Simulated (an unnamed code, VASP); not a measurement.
# SnAs in two plane-wave programs

One calculation is typed for both programs; each brings its own data sets. How far apart do they land? The cell is taken from a series of runs on this material, whose earlier steps may have relaxed, scaled, displaced or heated it; both programs get it as it stands.

Program: the unnamed code. Level of theory: plane waves, with VASP 6.6.1 beside it; LDA. Results are calculated unless marked as measured.

### 1. The structure

The structure is cubic, space group Fm-3m (No. 225). Conventional cell: a = 5.671 Å, b = 5.671 Å, c = 5.671 Å, α = 90.00°, β = 90.00°, γ = 90.00°. Nearest to Sn lie 6 As at 2.84 Å. Nearest to As lie 6 Sn at 2.84 Å. Farther neighbours are not listed.

Structure file:

```cif
data_structure
_symmetry_space_group_name_H-M 'Fm-3m'
_symmetry_Int_Tables_number 225
_cell_length_a 5.6711
_cell_length_b 5.6711
_cell_length_c 5.6711
_cell_angle_alpha 90.000
_cell_angle_beta 90.000
_cell_angle_gamma 90.000
_cell_volume 182.39
loop_
_atom_site_label
_atom_site_type_symbol
_atom_site_symmetry_multiplicity
_atom_site_Wyckoff_symbol
_atom_site_fract_x
_atom_site_fract_y
_atom_site_fract_z
_atom_site_occupancy
Sn1 Sn 4 a 0.00000 0.00000 0.00000 1
As1 As 4 b 0.50000 0.00000 0.00000 1
```

### 2. The unnamed code: zone-centre phonons, LDA

Unnamed-code runs on norm-conserving files, of PseudoDojo where its log says so.

Second derivatives magnify differences that forces hide, and they need a tight electronic threshold.

The input, input.yaml:

```yaml
crystal:
  lattice:
    - [0.0, 2.8355634844, 2.8355634844]
    - [2.8355634844, 0.0, 2.8355634844]
    - [2.8355634844, 2.8355634844, 0.0]
  atoms:
    - { symbol: Sn, position: [0.0, 0.0, 0.0] }
    - { symbol: As, position: [0.5, 0.5, 0.5] }
kpoints:
  mp_grid: { grid: [12, 12, 12] }
hamiltonian:
  xc: lda
  pseudopotentials: { kind: nc, accuracy: standard }
scf:
  occupations: { method: gaussian, width: 0.27211 }
output:
  eigenvalues: true
basis:
  ecutwfc: 925.187
phonons:
  method: dfpt
```

Run with:

```
dft run input.yaml --threads 4 --pin off --max-ram 16384MiB --backend cpu --events-out ev --progress --plain --runs-dir out
```

Output:

```text
Warning: basis.ecutwfc = 925.187 eV is below the records' recommended 1088.45545 eV, and the density's cutoff is lower with it unless basis.ecutrho_ratio is high enough to keep the records' density cutoff: compare with a run at a higher cutoff
Engine: dft, aarch64-unknown-linux-gnu
Pseudopotentials: kind: nc
Pseudopotential: Sn, nc, valence charge 14, recommended cutoff 979.609905 eV (normal), Sn.nc.paw (PseudoDojo's, or run here from an input of PseudoDojo's; its table is named by hamiltonian.pseudopotentials.accuracy)
Pseudopotential: As, nc, valence charge 15, recommended cutoff 1088.45545 eV (normal), As.nc.paw (PseudoDojo's, or run here from an input of PseudoDojo's; its table is named by hamiltonian.pseudopotentials.accuracy)
Functional definition: SPW92
  exchange = slater_x
  correlation = pw_c
Crystal: 2 atoms, lattice volume = 45.598 Å³
Basis set: ecut = 925.187 eV, 2891 PW (Γ), exchange–correlation on 80×80×80 points (8 copies of the dense FFT grid, shifted against one another)
Bands: 19, of which v1, the nominal top of the filled ones, is band 15 counted from 1 (14 counted from 0)
Symmetry: 48 space group operations
k-points: 163 of 1728 (irreducible under 8 space group operations, time reversal used)
Non-local potential: Sn, projectors of the file, l = 0: 2, l = 1: 2, l = 2: 2
Non-local potential: As, projectors of the file, l = 0: 2, l = 1: 2, l = 2: 2
Initial density: superposition of atomic densities (chi_scale 0.1, normalization cell, long waves kept (reshape's long-wave potential 0.00 eV rms))
Initial wavefunctions: pseudopotential atomic-orbital guess
Functional: x = slater, c = lda
SCF iter   1: F=—  HF=-5021.985045 eV  |F-HF|=—  |Δ(HF+E_count)|=         —  Δρ=2.28e-2  dr2=1.53e-1  ethr=3.10e-3  ⟨swp⟩=5.5  Hψ=14438  notcnv=0
preconditioner: auto → Kerker (q_TF=auto, 2.530 Å⁻¹)  [metal: Δε(μ)=0.143 eV  Ē_g=18.380 eV  σ=0.272 eV  W_gap=0.28  n_scr=14 (ndim 8)  ℏωp=24.0 eV  f_vac=0.000  D(μ)=0.49/eV (n_scr^D=0)]
SCF iter   2: F=—  HF=-5021.952778 eV  |F-HF|=—  |Δ(HF+E_count)|=   3.23e-2  Δρ=1.30e-2  dr2=5.86e-2  ethr=5.28e-4  ⟨swp⟩=1.0  Hψ=4401  notcnv=0
SCF iter   3: F=—  HF=-5021.939177 eV  |F-HF|=—  |Δ(HF+E_count)|=   1.36e-2  Δρ=2.64e-3  dr2=1.95e-3  ethr=2.02e-4  ⟨swp⟩=2.0  Hψ=3910  notcnv=0
SCF iter   4: F=—  HF=-5021.939123 eV  |F-HF|=—  |Δ(HF+E_count)|=   5.39e-5  Δρ=9.14e-4  dr2=1.60e-4  ethr=6.72e-6  ⟨swp⟩=2.0  Hψ=5468  notcnv=0
SCF iter   5: F=—  HF=-5021.939084 eV  |F-HF|=—  |Δ(HF+E_count)|=   3.94e-5  Δρ=2.05e-4  dr2=1.91e-5  ethr=5.51e-7  ⟨swp⟩=2.1  Hψ=5321  notcnv=0
SCF iter   6: F=—  HF=-5021.939088 eV  |F-HF|=—  |Δ(HF+E_count)|=   4.03e-6  Δρ=3.92e-5  dr2=7.79e-7  ethr=6.58e-8  ⟨swp⟩=2.0  Hψ=3867  notcnv=0
SCF iter   7: F=—  HF=-5021.939090 eV  |F-HF|=—  |Δ(HF+E_count)|=   1.79e-6  Δρ=4.97e-6  dr2=1.01e-8  ethr=2.69e-9  ⟨swp⟩=2.5  Hψ=5229  notcnv=0
SCF iter   8: F=—  HF=-5021.939090 eV  |F-HF|=—  |Δ(HF+E_count)|=   3.47e-9  Δρ=7.75e-7  dr2=1.62e-10  ethr=3.47e-11  ⟨swp⟩=2.4  Hψ=5517  notcnv=0
SCF iter   9: F=-5021.939090 eV  HF=-5021.939090 eV  |F-HF|=3.64e-12  |Δ(HF+E_count)|=  9.09e-13  Δρ=1.71e-7  dr2=8.77e-12  ethr=1.00e-12  ⟨swp⟩=9.1  Hψ=19266  notcnv=0
SCF 1 converged in 9 iterations: F = -5021.939090 eV  dr2 = 8.77e-12
DFPT response loops at Γ: preconditioner auto → Kerker (q_TF=auto, 2.530 Å⁻¹) (partly filled bands, converged f_vac=0.000); β = 1.00, the filter's whole step (`scf.mixing.beta` (0.50) is not read by the response loops under this deck's `scf.mixing.preconditioner`; to damp them name `kerker` or `kerker_dos`, under which they read `scf.mixing.beta`, and type it under 1.00, their step now; both keys bind the ground state too); Broyden in place of MSR1
SCF converged after 9 iterations
Free energy (F): -5021.939090 eV
Harris-Foulkes:  -5021.939090 eV  (|F-HF|=3.64e-12)
Internal energy: -5021.920758 eV  (E = F + TS)
E sigma→0 (E₀):  -5021.929924 eV
Entropy (-TS):   -0.018332 eV (-9.166 meV/atom)
Fermi energy:    11.534390 eV
--- Per-component energies (eV) ---
  E_band       = -287.213408
  E_kinetic    = 3344.129271
  E_local      = -3371.325663  (includes V_loc(G=0)·N_el)
  E_nonlocal   = -1988.742256
  E_hartree    = 1253.021469
  E_xc         = -1227.408100
  E_vxc        = -777.317674  (∫ρ·V_xc dr)
  E_ewald      = -3031.595479
  E_smearing   = -0.018332  (= −TS)
  E_closure    = -0.000000  (closes the sum)
  Σ components = -5021.939090   (vs F -5021.939090, Δ=0.00e0)
--- Band table (eV; the first three rows and the last of 163) ---
  k-point 0: bands = [... 11 lower, 8.8574, 10.4067, 10.4067, 10.4067, 17.0637, 17.0637, 17.0637, 17.6454]
  k-point 1: bands = [... 11 lower, 8.1054, 10.4158, 10.4158, 10.9903, 16.5155, 16.5158, 16.5158, 17.6551]
  k-point 2: bands = [... 11 lower, 6.8368, 10.4515, 10.4515, 11.7330, 15.5214, 15.5214, 15.6984, 17.7016]
  k-point 162: bands = [... 11 lower, 4.2937, 6.5599, 6.5599, 12.4634, 13.6984, 17.6036, 17.6036, 20.5011]
--- Phonons (Γ-DFPT): 2 representative perturbations + reference, on 163 of 1728 k-points (Σ response iterations 6) ---
  k mesh reduced under 8 symmetry operations, with k and −k counted as one. Each operation leaves every solved perturbation unchanged. A smaller set is not used because it would not reduce the number of displacements times k-points to solve
  ASR residual: 1.593e-4 → 0.000e0 eV/Å²; symmetrization residual: 1.558e-4 eV/Å²
  ASR residual per site (eV/Å²): 1.31e-4 1.59e-4
  Γ frequencies (cm⁻¹): 0.00 0.00 0.00 95.92 95.92 95.92
  non-analytic LO–TO correction: not included (Born effective charges unavailable; polar crystals: no LO–TO splitting at Γ)
```

Wall time 27 s (4 threads of Arm Neoverse V1, shared host); peak memory 1.1 GiB.

### 3. VASP: zone-centre phonons, LDA

The same cell, functional (in two slightly different forms), mesh and smearing now go to VASP, with its own data sets.

Lines of VASP's logs that name or quote its potential files are left out.

The input, INCAR:

```
SYSTEM = SnAs
PREC = Accurate
ENCUT = 500
EDIFF = 1E-08
NELM = 120
ISMEAR = 0
SIGMA = 0.27211
LREAL = .FALSE.
ALGO = Normal
GGA = PW92
NBANDS = 15
LORBIT = 11
LWAVE = .FALSE.
LCHARG = .FALSE.
ISIF = 2
IBRION = 8
LASPH = .TRUE.
GGA_COMPAT = .FALSE.
KPAR = 2
```

The input, POSCAR:

```
SnAs
1.0
    0.0000000000      2.8355634844      2.8355634844
    2.8355634844      0.0000000000      2.8355634844
    2.8355634844      2.8355634844      0.0000000000
Sn As
1 1
Direct
    0.0000000000      0.0000000000      0.0000000000
    0.5000000000      0.5000000000      0.5000000000
```

The input, KPOINTS:

```
Automatic mesh
0
Gamma
12 12 12
0 0 0
```

Potentials, in the order of the species: Sn_d and As (LDA family, release 64).

Run with:

```
mpirun -np 2 vasp_std
```

Output:

```text
[banner, memory and clock lines left out]
running    2 mpi-ranks, on    1 nodes
 distrk:  each k-point on    1 cores,    2 groups
 distr:  one band on    1 cores,    1 groups

 POSCAR found type information on POSCAR SnAs
 POSCAR found :  2 types and       2 ions
|                                                                             |
|               ----> ADVICE to this user running VASP <----                  |
|                                                                             |
|     You enforced a specific xc type in the INCAR file but a different       |
|     [... a line on the potential file left out ...]
|     I HOPE YOU KNOW WHAT YOU ARE DOING!                                     |
|                                                                             |

 LDA part: xc-table for (Slater(with rela. corr.)+PW92), standard interpolation
 POSCAR, INCAR and KPOINTS ok, starting setup
 FFT: planning ... GRIDC
 FFT: planning ... GRID_SOFT
 FFT: planning ... GRID
 WAVECAR not read
 entering main loop
       N       E                     dE             d eps       ncg     rms          rms(c)
DAV:   1     0.112276572670E+03    0.11228E+03   -0.89341E+03  2188   0.154E+03
DAV:   2    -0.157730318462E+01   -0.11385E+03   -0.11103E+03  2363   0.359E+02
DAV:   3    -0.999897752115E+01   -0.84217E+01   -0.83435E+01  2783   0.853E+01
DAV:   4    -0.101901540555E+02   -0.19118E+00   -0.19113E+00  2496   0.142E+01
DAV:   5    -0.101969731733E+02   -0.68191E-02   -0.68190E-02  3069   0.248E+00    0.295E+00
DAV:   6    -0.100843416147E+02    0.11263E+00   -0.20115E-01  3302   0.450E+00    0.175E+00
DAV:   7    -0.100723872542E+02    0.11954E-01   -0.46668E-02  2862   0.153E+00    0.574E-01
DAV:   8    -0.100706128396E+02    0.17744E-02   -0.41328E-03  2777   0.731E-01    0.707E-02
DAV:   9    -0.100705588436E+02    0.53996E-04   -0.36180E-04  2841   0.224E-01    0.623E-02
DAV:  10    -0.100705590568E+02   -0.21319E-06   -0.27154E-05  2616   0.383E-02    0.342E-02
DAV:  11    -0.100705576346E+02    0.14222E-05   -0.69029E-06  3235   0.236E-02    0.942E-03
DAV:  12    -0.100705576866E+02   -0.52005E-07   -0.12789E-06  2874   0.140E-02    0.323E-03
DAV:  13    -0.100705576813E+02    0.53701E-08   -0.37043E-08  2517   0.186E-03
   1 F= -.10070558E+02 E0= -.10061436E+02  d E =-.182434E-01
 Linear response reoptimize wavefunctions to high precision
DAV:   1    -0.100705576629E+02    0.18400E-07   -0.66518E-08  3047   0.308E-03
DAV:   2    -0.100705576632E+02   -0.38153E-09   -0.39329E-09  2405   0.406E-04
DAV:   3    -0.100705576632E+02    0.54570E-11   -0.21947E-11  1528   0.438E-05
 Linear response DOF=           2
 Linear response progress:
  Degree of freedom:   1/  2
       N       E                     dE             d eps       ncg     rms          rms(c)
RMM:   1    -0.214078312074E+00   -0.21408E+00    0.59692E-01  5931   0.124E+01
RMM:   2    -0.220068739015E+00   -0.59904E-02   -0.11581E-02  8597   0.962E-01    0.547E-02
RMM:   3    -0.220114963302E+00   -0.46224E-04   -0.92488E-04  9183   0.255E-01    0.285E-02
RMM:   4    -0.220012927821E+00    0.10204E-03   -0.61798E-05  9407   0.700E-02    0.916E-03
RMM:   5    -0.219994382814E+00    0.18545E-04   -0.87388E-06  9466   0.228E-02    0.285E-03
RMM:   6    -0.219996499279E+00   -0.21165E-05   -0.15390E-06  9639   0.752E-03    0.124E-03
RMM:   7    -0.219997188168E+00   -0.68889E-06   -0.42048E-07  9752   0.292E-03    0.697E-04
RMM:   8    -0.219995978691E+00    0.12095E-05    0.78764E-07  9393   0.124E-03    0.861E-05
RMM:   9    -0.219995585404E+00    0.39329E-06    0.13909E-06  9879   0.582E-04    0.448E-05
RMM:  10    -0.219995617820E+00   -0.32416E-07    0.11903E-06 10360   0.286E-04    0.502E-05
RMM:  11    -0.219995568713E+00    0.49107E-07    0.71546E-07  9888   0.156E-04    0.386E-05
RMM:  12    -0.219995488285E+00    0.80427E-07    0.38576E-07 10043   0.874E-05    0.408E-05
RMM:  13    -0.219995406580E+00    0.81706E-07    0.19595E-07  9575   0.552E-05    0.358E-05
RMM:  14    -0.219995277482E+00    0.12910E-06    0.96066E-08  9591   0.416E-05    0.248E-05
RMM:  15    -0.219995254303E+00    0.23179E-07    0.39618E-08 10030   0.286E-05    0.230E-05
RMM:  16    -0.219995119971E+00    0.13433E-06    0.22404E-08 10204   0.294E-05    0.110E-05
RMM:  17    -0.219995021533E+00    0.98438E-07    0.48420E-09 10454   0.263E-05    0.211E-06
RMM:  18    -0.219995003271E+00    0.18262E-07   -0.27347E-10  9364   0.210E-05    0.405E-07
RMM:  19    -0.219994999085E+00    0.41864E-08   -0.18590E-10  6712   0.191E-05    0.144E-07
 first order change of Fermi-energy  -0.31293E-03
 force on displaced ion       1 direction 1 :  -1.569   0.000   0.000
 Linear response progress:
  Degree of freedom:   2/  2
       N       E                     dE             d eps       ncg     rms          rms(c)
RMM:   1    -0.433048372381E-01   -0.43305E-01    0.74259E-02 10226   0.104E+00
RMM:   2    -0.441732527739E-01   -0.86842E-03   -0.16904E-03  8901   0.224E-01    0.636E-02
RMM:   3    -0.443069468940E-01   -0.13369E-03   -0.14493E-04  9063   0.635E-02    0.348E-02
RMM:   4    -0.445212688462E-01   -0.21432E-03   -0.29064E-05  9107   0.325E-02    0.573E-03
RMM:   5    -0.445532474035E-01   -0.31979E-04   -0.17706E-06  9232   0.908E-03    0.229E-03
RMM:   6    -0.445423983370E-01    0.10849E-04   -0.10538E-07  9292   0.228E-03    0.995E-04
RMM:   7    -0.445396723885E-01    0.27259E-05   -0.90257E-09  9372   0.620E-04    0.670E-05
RMM:   8    -0.445395662618E-01    0.10613E-06    0.87805E-09  9595   0.157E-04    0.183E-05
RMM:   9    -0.445395166732E-01    0.49589E-07    0.93341E-08  9828   0.534E-05    0.509E-06
RMM:  10    -0.445395200948E-01   -0.34216E-08   -0.69443E-08 10147   0.183E-05    0.283E-06
 first order change of Fermi-energy   0.65102E-03
 force on displaced ion       2 direction 1 :  -1.573   0.000   0.000
 Linear response finished
```

Hardware: 2 MPI ranks of Intel Xeon Platinum 8488C (Sapphire Rapids), shared host.

Parts of OUTCAR (step 3):

```text
ion  position               nearest neighbor table
   1  0.000  0.000  0.000-   2 2.84   2 2.84   2 2.84   2 2.84   2 2.84   2 2.84
   2  0.500  0.500  0.500-   1 2.84   1 2.84   1 2.84   1 2.84   1 2.84   1 2.84

  LATTYP: Found a face centered cubic cell.
 ALAT       =     5.6711269688

 Subroutine GETGRP returns: Found 48 space group operations
 (whereof 48 operations were pure point group operations)

The static configuration has the point symmetry O_h .

 Found     72 irreducible k-points:

   k-points           NKPTS =     72   k-points in BZ     NKDIM =     72   number of bands    NBANDS=     15

   dimension x,y,z NGX =    30 NGY =   30 NGZ =   30
   dimension x,y,z NGXF=    60 NGYF=   60 NGZF=   60

   ENCUT  =  500.0 eV  36.75 Ry    6.06 a.u.   7.31  7.31  7.31*2*pi/ulx,y,z

   NELECT =      19.0000    total number of electrons

 k-points in reciprocal lattice and weights: Automatic mesh
   0.00000000  0.00000000  0.00000000       0.001
   0.08333333  0.00000000  0.00000000       0.005
   0.16666667  0.00000000  0.00000000       0.005
   0.25000000  0.00000000  0.00000000       0.005
   0.33333333  0.00000000  0.00000000       0.005
   0.41666667  0.00000000  0.00000000       0.005
   0.50000000  0.00000000  0.00000000       0.002
   0.08333333  0.08333333  0.00000000       0.003
   0.16666667  0.08333333  0.00000000       0.014
[...]
-0.33333333  0.50000000  0.16666667       0.007
  -0.25000000  0.50000000  0.25000000       0.003

 average (electrostatic) potential at core
       1 -99.5953       2 -50.7175

  Total        0.0272581      0.0272581      0.0272581      0.0000000      0.0000000      0.0000000
  in kB        0.9577633      0.9577633      0.9577633      0.0000000      0.0000000      0.0000000
  external PRESSURE =       0.9577633 kB  Pullay stress =       0.0000000 kB

  energy-cutoff  :      500.00
  volume of cell :       45.60
      direct lattice vectors                 reciprocal lattice vectors
     0.000000000  2.835563484  2.835563484    -0.176331795  0.176331795  0.176331795
     2.835563484  0.000000000  2.835563484     0.176331795 -0.176331795  0.176331795
     2.835563484  2.835563484  0.000000000     0.176331795  0.176331795 -0.176331795

 POSITION                                       TOTAL-FORCE (eV/Angst)
 -----------------------------------------------------------------------------------
      0.00000      0.00000      0.00000        -0.000000     -0.000000      0.000000
      2.83556      2.83556      2.83556         0.000000      0.000000     -0.000000
 -----------------------------------------------------------------------------------
    total drift:                               -0.000000      0.000000      0.000000

 Eigenvectors and eigenvalues of the dynamical matrix
 ----------------------------------------------------

   1 f  =    2.891405 THz    18.167235 2PiTHz   96.446898 cm-1    11.957886 meV
             X         Y         Z           dx          dy          dz
      0.000000  0.000000  0.000000    -0.621589    0.000000    0.000000
      2.835563  2.835563  2.835563     0.783343    0.000000    0.000000

   2 f  =    2.891405 THz    18.167235 2PiTHz   96.446898 cm-1    11.957886 meV
             X         Y         Z           dx          dy          dz
      0.000000  0.000000  0.000000     0.000000    0.621589    0.000000
      2.835563  2.835563  2.835563     0.000000   -0.783343    0.000000

   3 f  =    2.891405 THz    18.167235 2PiTHz   96.446898 cm-1    11.957886 meV
             X         Y         Z           dx          dy          dz
      0.000000  0.000000  0.000000     0.000000    0.000000   -0.621589
      2.835563  2.835563  2.835563     0.000000    0.000000    0.783343

   4 f/i=    0.001653 THz     0.010385 2PiTHz    0.055133 cm-1     0.006836 meV
             X         Y         Z           dx          dy          dz
      0.000000  0.000000  0.000000     0.000000   -0.783343    0.000000
      2.835563  2.835563  2.835563     0.000000   -0.621589    0.000000

   5 f/i=    0.001653 THz     0.010385 2PiTHz    0.055133 cm-1     0.006836 meV
             X         Y         Z           dx          dy          dz
      0.000000  0.000000  0.000000    -0.783343    0.000000    0.000000
      2.835563  2.835563  2.835563    -0.621589    0.000000    0.000000

   6 f/i=    0.001653 THz     0.010385 2PiTHz    0.055133 cm-1     0.006836 meV
             X         Y         Z           dx          dy          dz
      0.000000  0.000000  0.000000     0.000000    0.000000    0.783343
      2.835563  2.835563  2.835563     0.000000    0.000000    0.621589

 ELASTIC MODULI CONTR FROM IONIC RELAXATION (kBar)
 Direction    XX          YY          ZZ          XY          YZ          ZX
 --------------------------------------------------------------------------------
 XX           0.0000      0.0000      0.0000      0.0000      0.0000      0.0000
 YY           0.0000      0.0000      0.0000      0.0000      0.0000      0.0000
 ZZ           0.0000      0.0000      0.0000      0.0000      0.0000      0.0000
 XY           0.0000      0.0000      0.0000      0.0000      0.0000      0.0000
 YZ           0.0000      0.0000      0.0000      0.0000      0.0000      0.0000
 ZX           0.0000      0.0000      0.0000      0.0000      0.0000      0.0000
 --------------------------------------------------------------------------------
```

This run has no spin polarisation. Its electron count is odd, so without a moment it is a metal by construction.

### 4. Comparison

Known differences besides the potentials themselves: the data sets hold 29 valence electrons in the unnamed code (on norm-conserving files, of PseudoDojo where its log says so) and 19 in VASP; the cutoff is 925.187 eV in the unnamed code and 500 eV in VASP; VASP's log shows a relativistic correction to its local exchange, the unnamed code's none; the unnamed code's log warns that its cutoff lies below the recommended one. Total energies have different zeros and are not compared.

Both answers:

```
                  quantity  unnamed  VASP  difference
optical mode 1 to 3 (cm⁻¹)    95.9  96.4     -0.55 %
```

Modes are paired by rising frequency, not by their patterns, so a pair may set unlike modes beside each other; they are those without the splitting of longitudinal modes.

### 5. What came out

| Quantity | Value |
| --- | --- |
| r.m.s. difference of the optical zone-centre modes, each program's sorted by frequency (zone-centre phonons, LDA) | 0.53 cm⁻¹ |
| difference in optical mode 1 to 3 (zone-centre phonons, LDA) | -0.5 % |

**Reading.** The r.m.s. difference of the optical zone-centre modes, each program's sorted by frequency is 0.53 cm⁻¹ (zone-centre phonons, LDA). The data sets hold unlike numbers of valence electrons (29 in the unnamed code and 19 in VASP), so part of the differences may come from the potentials. Among the rows given in per cent, the largest difference of the zone-centre phonons, LDA pair is in optical mode 1 to 3, -0.5 %. Such differences can come from data sets, numerical settings and the points named under the comparisons, not from the functional's error against experiment.

[Lines on the potential files, build, host, timing and source positions are cut from VASP's logs without a mark.]

[Logs are printed without paths, hosts, clocks, repeated set-up lines and the standing remarks that a program may print on its own settings, such as how far it seeks lower states.]

[Hosts, paths, dates, database ids (printed as entryN), source tags and the programs' standing remarks are cut or masked in the printed files.]

[VASP runs that did not converge can be left out without a line of their own.]
